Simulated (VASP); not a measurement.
# Sn₅Se₅O: adsorption on a surface

Sn₅Se₅O, slab, 11 atoms in the cell. PBE; PAW potentials Sn_d, Se, O (PBE set).

Crystal: SnSe, Fm-3m; Vacuum (Å): 16; k-point spacing in the plane (1/Å): 0.3; Face: (1 1 0); Atomic planes: 5; Dipole correction: yes; Starting cell: bulk cell relaxed first with the same functional; Adsorbate: O; Site: fourfold hollow; Surface cell: 1, 1; Vacuum around the gas molecule (Å): 13.

## Input

INCAR.step1:
```
PREC = Accurate
ENCUT = 725
EDIFF = 1E-6
ISMEAR = 0
SIGMA = 0.01
LREAL = F
LASPH = T
ALGO = Normal
NELM = 120
LWAVE = F
LCHARG = F
GGA = PE
IBRION = 2
NSW = 40
EDIFFG = -0.01
ISYM = 0
ISPIN = 2
MAGMOM = 1 1
NUPDOWN = 2
```

INCAR.step2:
```
PREC = Accurate
ENCUT = 725
EDIFF = 1E-6
ISMEAR = 0
SIGMA = 0.02
LREAL = Auto
LASPH = T
ALGO = Normal
NELM = 120
LWAVE = F
LCHARG = F
GGA = PE
KPAR = 4
LVHAR = T
LVACPOTAV = T
LDIPOL = T
IDIPOL = 3
DIPOL = 0.5 0.5 0.5
AMIN = 0.01
```

INCAR.step3, as INCAR.step2 but for:
```
+ ISPIN = 2
+ MAGMOM = 0 0 0 0 0 0 0 0 0 0 1
```

KPOINTS.step1:
```
Automatic mesh
0
Gamma
  1 1 1
  0 0 0
```

KPOINTS.step2:
```
Automatic mesh
0
Gamma
  5 4 1
  0 0 0
```

POSCAR.step1:
```
O
1.0
   14.2300000000      0.0000000000      0.0000000000
    0.0000000000     14.5300000000      0.0000000000
    0.0000000000      0.0000000000     14.8300000000
O
2
Direct
    0.5000000000      0.5000000000      0.4585300067
    0.5000000000      0.5000000000      0.5414699933
```

POSCAR.step2:
```
SnSe
1.0
    4.2814305293      0.0000000000      0.0000000000
    0.0000000000      6.0548571210      0.0000000000
    0.0000000000      0.0000000000     24.5628610572
Sn Se
5 5
Direct
    0.2500000000      0.2500000000      0.3256949580
    0.7500000000      0.7500000000      0.4128474790
    0.2500000000      0.2500000000      0.5000000000
    0.7500000000      0.7500000000      0.5871525210
    0.2500000001      0.2500000000      0.6743050420
    0.2500000000      0.7500000000      0.3256949580
    0.7500000000      0.2500000000      0.4128474790
    0.2500000000      0.7500000000      0.5000000000
    0.7500000000      0.2500000000      0.5871525210
    0.2500000001      0.7500000000      0.6743050420
```

POSCAR.step3:
```
Sn5Se5O
1.0
    4.2814305293      0.0000000000      0.0000000000
    0.0000000000      6.0548571210      0.0000000000
    0.0000000000      0.0000000000     25.1128610579
Sn Se O
5 5 1
Direct
    0.2500000000      0.2500000000      0.3185618708
    0.7500000000      0.7500000000      0.4038056532
    0.2500000000      0.2500000000      0.4890494357
    0.7500000000      0.7500000000      0.5742932182
    0.2500000001      0.2500000000      0.6595370005
    0.2500000000      0.7500000000      0.3185618708
    0.7500000000      0.2500000000      0.4038056532
    0.2500000000      0.7500000000      0.4890494357
    0.7500000000      0.2500000000      0.5742932182
    0.2500000001      0.7500000000      0.6595370005
   -0.2499999999      0.0000000000      0.6814381292
```

Commands (each step's output is kept before the next begins):
```
cat potpaw_PBE.64/O/POTCAR > POTCAR
cp INCAR.step1 INCAR
cp KPOINTS.step1 KPOINTS
cp POSCAR.step1 POSCAR
mpirun -np 4 vasp_gam > vasp.out
cat potpaw_PBE.64/Sn_d/POTCAR potpaw_PBE.64/Se/POTCAR > POTCAR
rm WAVECAR CHG
cp INCAR.step2 INCAR
cp KPOINTS.step2 KPOINTS
cp POSCAR.step2 POSCAR
mpirun -np 4 vasp_std > vasp.out
cat potpaw_PBE.64/Sn_d/POTCAR potpaw_PBE.64/Se/POTCAR potpaw_PBE.64/O/POTCAR > POTCAR
rm WAVECAR CHG
cp INCAR.step3 INCAR
cp POSCAR.step3 POSCAR
mpirun -np 4 vasp_std > vasp.out
```

## Result

- Adsorption energy (eV per adsorbate): 0.83
- Height over the top plane (Å): 0.55
- Shortest bond to the surface (Å): 2.68
- Moved sideways (Å): 0.00
- Change of the work function (eV): 1.37

The work function changes by +1.37 eV.

Limits: O on the (110) face, one per 1×1 surface cell, energies counted from the clean slab and half an O₂ molecule; the atoms keep their starting positions, so the number serves for convergence, not as the relaxed result.

VASP 6.6.1 took 1454 s on 4 cores (AMD EPYC 9R45 (Zen 5)), a shared host.
